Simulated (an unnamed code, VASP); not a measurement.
## YF3 (Pnma) in two plane-wave programs

Aim: how closely do two programs agree when they are given the same cell, functional and k mesh? The two relaxations start from unlike cells of this crystal (the structure described is the unnamed code's start), so only their ends are compared.

Main program and level: unnamed code; plane waves, with VASP 6.6.1 beside it; PBEsol.

**1. The starting structure**

Symmetry: Pnma, No. 62, orthorhombic system. Conventional cell: a = 6.388 Å, b = 6.856 Å, c = 4.355 Å, α = 90.00°, β = 90.00°, γ = 90.00°. Nearest to Y lie 9 F at 2.29 to 2.48 Å. F has 3 Y at 2.29 to 2.30 Å nearest. Nearest to F lie 3 Y at 2.30 to 2.48 Å. Farther neighbours and most contacts between anions are not listed.

As a file:

```xyz
16
Lattice="6.3882 0.0000 0.0000 0.0000 6.8562 0.0000 0.0000 0.0000 4.3554" Properties=species:S:1:pos:R:3 pbc="T T T"
Y     4.0298    5.1421    4.0797
Y     5.5524    1.7140    1.9020
Y     0.8358    5.1421    2.4534
Y     2.3583    1.7140    0.2757
F     1.0575    2.9966    1.6610
F     2.1366    3.8596    3.8387
F     4.2516    0.4315    0.5167
F     5.3307    6.4247    2.6944
F     3.3336    1.7140    2.5522
F     6.2487    5.1421    0.3745
F     0.1395    1.7140    3.9809
F     3.0546    5.1421    1.8032
F     1.0575    0.4315    1.6610
F     2.1366    6.4247    3.8387
F     4.2516    2.9966    0.5167
F     5.3307    3.8596    2.6944
```

**2. VASP: relaxation of cell and atoms, PBEsol**

The relaxed volume is the usual yardstick between codes: in a stiff, nearly cubic crystal its relative difference is about their pressure difference at one cell divided by the bulk modulus.

Lines of VASP's logs that name or quote its potential files are left out.

INCAR

```
SYSTEM = YF3
PREC = Accurate
ENCUT = 600
EDIFF = 1E-07
NELM = 120
ISMEAR = 0
SIGMA = 0.01
LREAL = .FALSE.
ALGO = Normal
GGA = PS
NBANDS = 80
LASPH = .TRUE.
LORBIT = 11
LWAVE = .FALSE.
LCHARG = .FALSE.
ISIF = 3
IBRION = 2
NSW = 80
EDIFFG = -0.005
GGA_COMPAT = .FALSE.
NELMIN = 4
EFERMI = MIDGAP
KPAR = 4
```

POSCAR

```
YF3
1.0
    6.3393881071      0.0000000000      0.0000000000
    0.0000000000      6.8293709750      0.0000000000
    0.0000000000      0.0000000000      4.3507840538
Y F
4 12
Direct
    0.6309324138      0.7500000000      0.9377473559
    0.8690675862      0.2500000000      0.4377473559
    0.1309324138      0.7500000000      0.5622526441
    0.3690675862      0.2500000000      0.0622526441
    0.1653075596      0.4368030745      0.3801102126
    0.3346924404      0.5631969255      0.8801102126
    0.6653075596      0.0631969255      0.1198897874
    0.8346924404      0.9368030745      0.6198897874
    0.5224395268      0.2500000000      0.5875795010
    0.9775604732      0.7500000000      0.0875795010
    0.0224395268      0.2500000000      0.9124204990
    0.4775604732      0.7500000000      0.4124204990
    0.1653075596      0.0631969255      0.3801102126
    0.3346924404      0.9368030745      0.8801102126
    0.6653075596      0.4368030745      0.1198897874
    0.8346924404      0.5631969255      0.6198897874
```

KPOINTS

```
Automatic mesh
0
Gamma
5 4 7
0 0 0
```

PAW data sets: Y_sv and F (PBE family, release 64).

Launch:

```
$ mpirun -np 4 vasp_std
```

Numbers of over 12 decimals in the logs are rounded to 6 here.

Output:

```text
[banner, memory and clock lines left out]
running    4 mpi-ranks, on    1 nodes
 distrk:  each k-point on    1 cores,    4 groups
 distr:  one band on    1 cores,    1 groups

 POSCAR found type information on POSCAR Y F
 POSCAR found :  2 types and      16 ions
|                                                                             |
|               ----> ADVICE to this user running VASP <----                  |
|                                                                             |
|     You enforced a specific xc type in the INCAR file but a different       |
|     [... a line on the potential file left out ...]
|     I HOPE YOU KNOW WHAT YOU ARE DOING!                                     |
|                                                                             |

 LDA part: xc-table for (Slater+PW92), standard interpolation
 POSCAR, INCAR and KPOINTS ok, starting setup
 FFT: planning ... GRIDC
 FFT: planning ... GRID_SOFT
 FFT: planning ... GRID
 WAVECAR not read
 entering main loop
       N       E                     dE             d eps       ncg     rms          rms(c)
DAV:   1     0.109529070353E+04    0.10953E+04   -0.79252E+04  5768   0.184E+03
DAV:   2    -0.462135588820E+02   -0.11415E+04   -0.11019E+04  6840   0.455E+02
DAV:   3    -0.123267520007E+03   -0.77054E+02   -0.76727E+02  6960   0.112E+02
DAV:   4    -0.128694485572E+03   -0.54270E+01   -0.54203E+01  9600   0.189E+01
DAV:   5    -0.128764089026E+03   -0.69603E-01   -0.69591E-01  6848   0.287E+00    0.614E+01
DAV:   6    -0.117692820513E+03    0.11071E+02   -0.41337E+01  6456   0.254E+01    0.527E+01
DAV:   7    -0.117408883302E+03    0.28394E+00   -0.48897E+00  8768   0.697E+00    0.315E+01
DAV:   8    -0.117387097352E+03    0.21786E-01   -0.82293E-01  6688   0.425E+00    0.399E+00
DAV:   9    -0.117362028040E+03    0.25069E-01   -0.27325E-01  6864   0.207E+00    0.116E+00
DAV:  10    -0.117361227407E+03    0.80063E-03   -0.17467E-02  6784   0.609E-01    0.428E-01
DAV:  11    -0.117361902820E+03   -0.67541E-03   -0.30755E-03  6688   0.263E-01    0.186E-01
DAV:  12    -0.117361696403E+03    0.20642E-03   -0.10773E-03  7072   0.156E-01    0.600E-02
DAV:  13    -0.117361671728E+03    0.24675E-04   -0.40408E-04  6880   0.104E-01    0.505E-02
DAV:  14    -0.117361673515E+03   -0.17865E-05   -0.31945E-05  7776   0.300E-02    0.351E-02
DAV:  15    -0.117361673211E+03    0.30340E-06   -0.84933E-06  6528   0.129E-02    0.249E-02
DAV:  16    -0.117361672638E+03    0.57331E-06   -0.81098E-06  7072   0.136E-02    0.340E-03
DAV:  17    -0.117361672887E+03   -0.24924E-06   -0.10082E-06  6896   0.413E-03    0.174E-03
DAV:  18    -0.117361672910E+03   -0.22763E-07   -0.10090E-07  3800   0.176E-03
   1 F= -.11736167E+03 E0= -.11736167E+03  d E =-.117362E+03
 curvature:   0.00 expect dE= 0.000E+00 dE for cont linesearch  0.000E+00
 trial: gam= 0.00000 g(F)=  0.101E-04 g(S)=  0.452E-04 ort = 0.000E+00 (trialstep = 0.100E+01)
 search vector abs. value=  0.553E-04
 bond charge predicted
       N       E                     dE             d eps       ncg     rms          rms(c)
DAV:   1    -0.117362114487E+03   -0.44160E-03   -0.12610E-02  6320   0.499E-01    0.211E-01
DAV:   2    -0.117361738949E+03    0.37554E-03   -0.16961E-03  6616   0.165E-01    0.594E-02
DAV:   3    -0.117361701985E+03    0.36964E-04   -0.84342E-05  6656   0.411E-02    0.356E-02
DAV:   4    -0.117361695262E+03    0.67227E-05   -0.48310E-05  8576   0.204E-02    0.389E-02
DAV:   5    -0.117361696560E+03   -0.12981E-05   -0.88007E-06  6808   0.138E-02    0.912E-03
DAV:   6    -0.117361694265E+03    0.22954E-05   -0.82012E-06  8760   0.117E-02    0.143E-03
DAV:   7    -0.117361694277E+03   -0.12207E-07   -0.99298E-07  7544   0.320E-03
   2 F= -.11736169E+03 E0= -.11736169E+03  d E =-.213675E-04
 trial-energy change:   -0.000021  1 .order   -0.000019   -0.000055    0.000017
 step:   0.7958(harm=  0.7669)  dis= 0.00017  next Energy=  -117.361696 (dE=-0.231E-04)
 reached required accuracy - stopping structural energy minimisation
```

From OUTCAR (step 2):

```text
ion  position               nearest neighbor table
   1  0.631  0.750  0.938-   8 2.28  16 2.28  12 2.28  14 2.28   6 2.28  15 2.29   7 2.29  10 2.29
                            12 2.48   3 3.57   3 3.57   4 3.84   4 3.84   3 4.17   3 4.17   2 4.32
   2  0.869  0.250  0.438-   7 2.28  15 2.28  11 2.28  13 2.28   5 2.28   8 2.29  16 2.29   9 2.29
                            11 2.48   4 3.57   4 3.57   3 3.84   3 3.84   4 4.17   4 4.17   1 4.32
   3  0.131  0.750  0.562-   6 2.28  14 2.28  10 2.28   8 2.28  16 2.28   5 2.29  13 2.29  12 2.29
                            10 2.48   1 3.57   1 3.57   2 3.84   2 3.84   1 4.17   1 4.17   4 4.32
   4  0.369  0.250  0.062-   5 2.28  13 2.28   9 2.28   7 2.28  15 2.28  14 2.29   6 2.29  11 2.29
                             9 2.48   2 3.57   2 3.57   1 3.84   1 3.84   2 4.17   2 4.17   3 4.32
   5  0.165  0.437  0.380-   4 2.28   2 2.28   3 2.29
   6  0.335  0.563  0.880-   3 2.28   1 2.28   4 2.29
   7  0.665  0.063  0.120-   2 2.28   4 2.28   1 2.29
   8  0.835  0.937  0.620-   1 2.28   3 2.28   2 2.29
   9  0.522  0.250  0.588-   4 2.28   2 2.29   4 2.48
  10  0.978  0.750  0.088-   3 2.28   1 2.29   3 2.48
  11  0.022  0.250  0.912-   2 2.28   4 2.29   2 2.48
  12  0.478  0.750  0.412-   1 2.28   3 2.29   1 2.48
  13  0.165  0.063  0.380-   4 2.28   2 2.28   3 2.29
  14  0.335  0.937  0.880-   3 2.28   1 2.28   4 2.29
  15  0.665  0.437  0.120-   2 2.28   4 2.28   1 2.29
  16  0.835  0.563  0.620-   1 2.28   3 2.28   2 2.29

  LATTYP: Found a simple orthorhombic cell.
 ALAT       =     4.3507840538
 B/A-ratio  =     1.4570679741
 C/A-ratio  =     1.5696874151

 Subroutine GETGRP returns: Found  8 space group operations
 (whereof  2 operations were pure point group operations)

The static configuration has the point symmetry S_2 .
 The point group associated with its full space group is D_2h.

 Found     36 irreducible k-points:

   k-points           NKPTS =     36   k-points in BZ     NKDIM =     36   number of bands    NBANDS=     80

   dimension x,y,z NGX =    54 NGY =   56 NGZ =   36
   dimension x,y,z NGXF=   108 NGYF=  112 NGZF=   72

   ENCUT  =  600.0 eV  44.10 Ry    6.64 a.u.  12.66 13.64  8.69*2*pi/ulx,y,z

   NELECT =     128.0000    total number of electrons

 k-points in reciprocal lattice and weights: Automatic mesh
   0.00000000  0.00000000  0.00000000       0.007
   0.20000000  0.00000000  0.00000000       0.014
   0.40000000  0.00000000  0.00000000       0.014
   0.00000000  0.25000000  0.00000000       0.014
   0.20000000  0.25000000  0.00000000       0.029
   0.40000000  0.25000000  0.00000000       0.029
   0.00000000  0.50000000  0.00000000       0.007
   0.20000000  0.50000000  0.00000000       0.014
   0.40000000  0.50000000  0.00000000       0.014
[...]
0.20000000  0.50000000  0.42857143       0.029
   0.40000000  0.50000000  0.42857143       0.029

 average (electrostatic) potential at core
       1 -36.7951       2 -36.7951       3 -36.7951       4 -36.7951       5 -76.5716
       6 -76.5716       7 -76.5716       8 -76.5716       9 -76.3062      10 -76.3062
      11 -76.3062      12 -76.3062      13 -76.5716      14 -76.5716      15 -76.5716
      16 -76.5716

 E-fermi :   3.5878

 k-point     1 :       0.0000    0.0000    0.0000
  band No.  band energies     occupation
    ...
     60      -0.6556      2.00000
     61      -0.5274      2.00000
     62      -0.4728      2.00000
     63      -0.4404      2.00000
     64      -0.4068      2.00000
     65       7.5404      0.00000
     66       7.8673      0.00000
     67       7.9049      0.00000
     68       8.0683      0.00000
     69       8.2343      0.00000
    ...

 k-point     2 :       0.2000    0.0000    0.0000
  band No.  band energies     occupation
    ...
     60      -0.6083      2.00000
     61      -0.5165      2.00000
     62      -0.5034      2.00000
     63      -0.4527      2.00000
     64      -0.4241      2.00000
     65       7.6293      0.00000
     66       7.9188      0.00000
     67       8.0083      0.00000
     68       8.0390      0.00000
     69       8.2313      0.00000
    ...

 k-point     3 :       0.4000    0.0000    0.0000
  band No.  band energies     occupation
    ...
     60      -0.6207      2.00000
     61      -0.5331      2.00000
     62      -0.4975      2.00000
     63      -0.4870      2.00000
     64      -0.4684      2.00000
     65       7.7336      0.00000
     66       7.8666      0.00000
     67       8.0354      0.00000
     68       8.1564      0.00000
     69       8.2233      0.00000
    ...

  Total       -0.0436073     -0.0333632     -0.0337364      0.0000000      0.0000000     -0.0000000
  in kB       -0.3706825     -0.2836024     -0.2867752      0.0000000      0.0000000     -0.0000000
  external PRESSURE =      -0.3136867 kB  Pullay stress =       0.0000000 kB

  energy-cutoff  :      600.00
  volume of cell :      188.48
      direct lattice vectors                 reciprocal lattice vectors
     6.340853124  0.000000000 -0.000000000     0.157707485  0.000000000  0.000000000
     0.000000000  6.831039085  0.000000000     0.000000000  0.146390613  0.000000000
    -0.000000000  0.000000000  4.351447733     0.000000000  0.000000000  0.229808574

 POSITION                                       TOTAL-FORCE (eV/Angst)
 -----------------------------------------------------------------------------------
      4.00065      5.12328      4.08041        -0.000863      0.000000     -0.001777
      5.51063      1.70776      1.90469         0.000863      0.000000     -0.001777
      0.83023      5.12328      2.44676        -0.000863      0.000000      0.001777
      2.34020      1.70776      0.27104         0.000863      0.000000      0.001777
      1.04824      2.98386      1.65382        -0.001447      0.000200     -0.003632
      2.12218      3.84718      3.82954         0.001447     -0.000200     -0.003632
      4.21867      0.43166      0.52191        -0.001447     -0.000200      0.003632
      5.29261      6.39938      2.69763         0.001447      0.000200      0.003632
      3.31268      1.70776      2.55682         0.000561      0.000000      0.000841
      6.19860      5.12328      0.38110        -0.000561      0.000000      0.000841
      0.14226      1.70776      3.97035         0.000561      0.000000     -0.000841
      3.02817      5.12328      1.79463        -0.000561      0.000000     -0.000841
      1.04824      0.43166      1.65382        -0.001447     -0.000200     -0.003632
      2.12218      6.39938      3.82954         0.001447      0.000200     -0.003632
      4.21867      2.98386      0.52191        -0.001447      0.000200      0.003632
      5.29261      3.84718      2.69763         0.001447     -0.000200      0.003632
 -----------------------------------------------------------------------------------
    total drift:                               -0.000000     -0.000000      0.000000

  FREE ENERGIE OF THE ION-ELECTRON SYSTEM (eV)
  ---------------------------------------------------
  free  energy   TOTEN  =      -117.3616942773 eV

  energy  without entropy=     -117.3616942773  energy(sigma->0) =     -117.36169428

 reached required accuracy - stopping structural energy minimisation

 total charge
# of ion       s       p       d       f       tot
--------------------------------------------------
    1        2.143   6.415   0.846   0.150   9.555
    2        2.143   6.415   0.846   0.150   9.555
    3        2.143   6.415   0.846   0.150   9.555
    4        2.143   6.415   0.846   0.150   9.555
    5        1.730   4.393   0.000   0.000   6.123
    6        1.730   4.393   0.000   0.000   6.123
    7        1.730   4.393   0.000   0.000   6.123
    8        1.730   4.393   0.000   0.000   6.123
    9        1.728   4.376   0.000   0.000   6.104
   10        1.728   4.376   0.000   0.000   6.104
   11        1.728   4.376   0.000   0.000   6.104
   12        1.728   4.376   0.000   0.000   6.104
   13        1.730   4.393   0.000   0.000   6.123
   14        1.730   4.393   0.000   0.000   6.123
   15        1.730   4.393   0.000   0.000   6.123
   16        1.730   4.393   0.000   0.000   6.123
--------------------------------------------------
tot         29.323  78.306   3.383   0.602 111.614

[... 3 further parts left out ...]
```

The run keeps the 8 symmetry operations of its start, so it cannot find a distortion of lower symmetry.

[end of part 1 of 2]

[Lines on the potential files, build, host, timing and source positions are cut from VASP's logs without a mark.]

[Logs are printed without paths, hosts, clocks, repeated set-up lines and the standing remarks that a program may print on its own settings, such as how far it seeks lower states.]

[Hosts, paths, dates, database ids (printed as entryN), source tags and the programs' standing remarks are cut or masked in the printed files.]

[VASP runs that did not converge can be left out without a line of their own.]
